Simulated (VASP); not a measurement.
## Ti3In: relaxation of cell and atoms with r2SCAN

The system is Ti3In.

```
Ti In
1.0
     4.15623    0.00000    0.00000
     0.00000    4.15623    0.00000
     0.00000    0.00000    4.15623
Ti In
3 1
Cartesian
  0.0000 2.0781 2.0781
  2.0781 0.0000 2.0781
  2.0781 2.0781 0.0000
  0.0000 0.0000 0.0000
```

| Item | Value |
| --- | --- |
| Program | VASP 6.6.1 |
| Task | relaxation of cell and atoms |
| Functional | r2SCAN |
| Potentials or basis | VASP PAW PBE potentials, release 64 (Ti_sv, In_d) |
| Cutoff | 600 eV |
| k mesh | 5 × 5 × 5 |
| Occupations | fermi-dirac, width 0.1 eV |
| Spin | no spin polarisation |
| Dipole correction | no |
| Further INCAR settings | ALGO = Normal; EDIFF = 1e-07; IBRION = 2; EDIFFG = -0.03; NSW = 60; ISIF = 3 |

| Quantity | Value |
| --- | --- |
| Relaxed volume | 18.01 Å³/atom |
| Relaxed cell | a = 4.161 Å, b = 4.161 Å, c = 4.161 Å, α = 90.00°, β = 90.00°, γ = 90.00° |
| Space group after relaxing (to 0.1 Å) | Pm-3m (No. 221) |
| Energy gained by relaxing | 0.1 meV/atom |
| Ionic steps | 3 |
| Pressure after relaxing | 0.0 GPa |
| Band gap on the k mesh | zero (an odd number of electrons rules out a gap without spin polarisation) |

The path:
```
step  energy change (eV)  largest force (eV/Å)  pressure (GPa)  volume (Å³)
   1              0.0000                0.0000            0.38        71.80
   2             -0.0001                0.0000           -0.32        72.24
   3             -0.0003                0.0000            0.00        72.04
```

Final structure:
```cif
data_structure
_symmetry_space_group_name_H-M 'P 1'
_symmetry_Int_Tables_number 1
_cell_length_a 4.1610
_cell_length_b 4.1610
_cell_length_c 4.1610
_cell_angle_alpha 90.000
_cell_angle_beta 90.000
_cell_angle_gamma 90.000
_cell_volume 72.04
loop_
_atom_site_label
_atom_site_type_symbol
_atom_site_fract_x
_atom_site_fract_y
_atom_site_fract_z
_atom_site_occupancy
Ti1 Ti 0.00000 0.50000 0.50000 1
Ti2 Ti 0.50000 0.00000 0.50000 1
Ti3 Ti 0.50000 0.50000 0.00000 1
In1 In 0.00000 0.00000 0.00000 1
```

Levels at points of the mesh, in eV from the Fermi level:
| k point | band 21 | band 22 | band 23 | band 24 | band 25 | band 26 | band 27 | band 28 |
| --- | --- | --- | --- | --- | --- | --- | --- | --- |
| (0.00, 0.00, 0.00) | -1.37 | -1.00 | -1.00 | -1.00 | 0.63 | 0.63 | 0.63 | 1.84 |

It took 3 min on 1 thread of Intel(R) Xeon(R) 6975P-C (Granite Rapids) (shared host), peak memory 0.23 GiB.

Caveat: the PAW data sets were made with another functional, which shifts forces and pressure a little; spin-orbit coupling is left out, which moves the levels of the heavy elements.
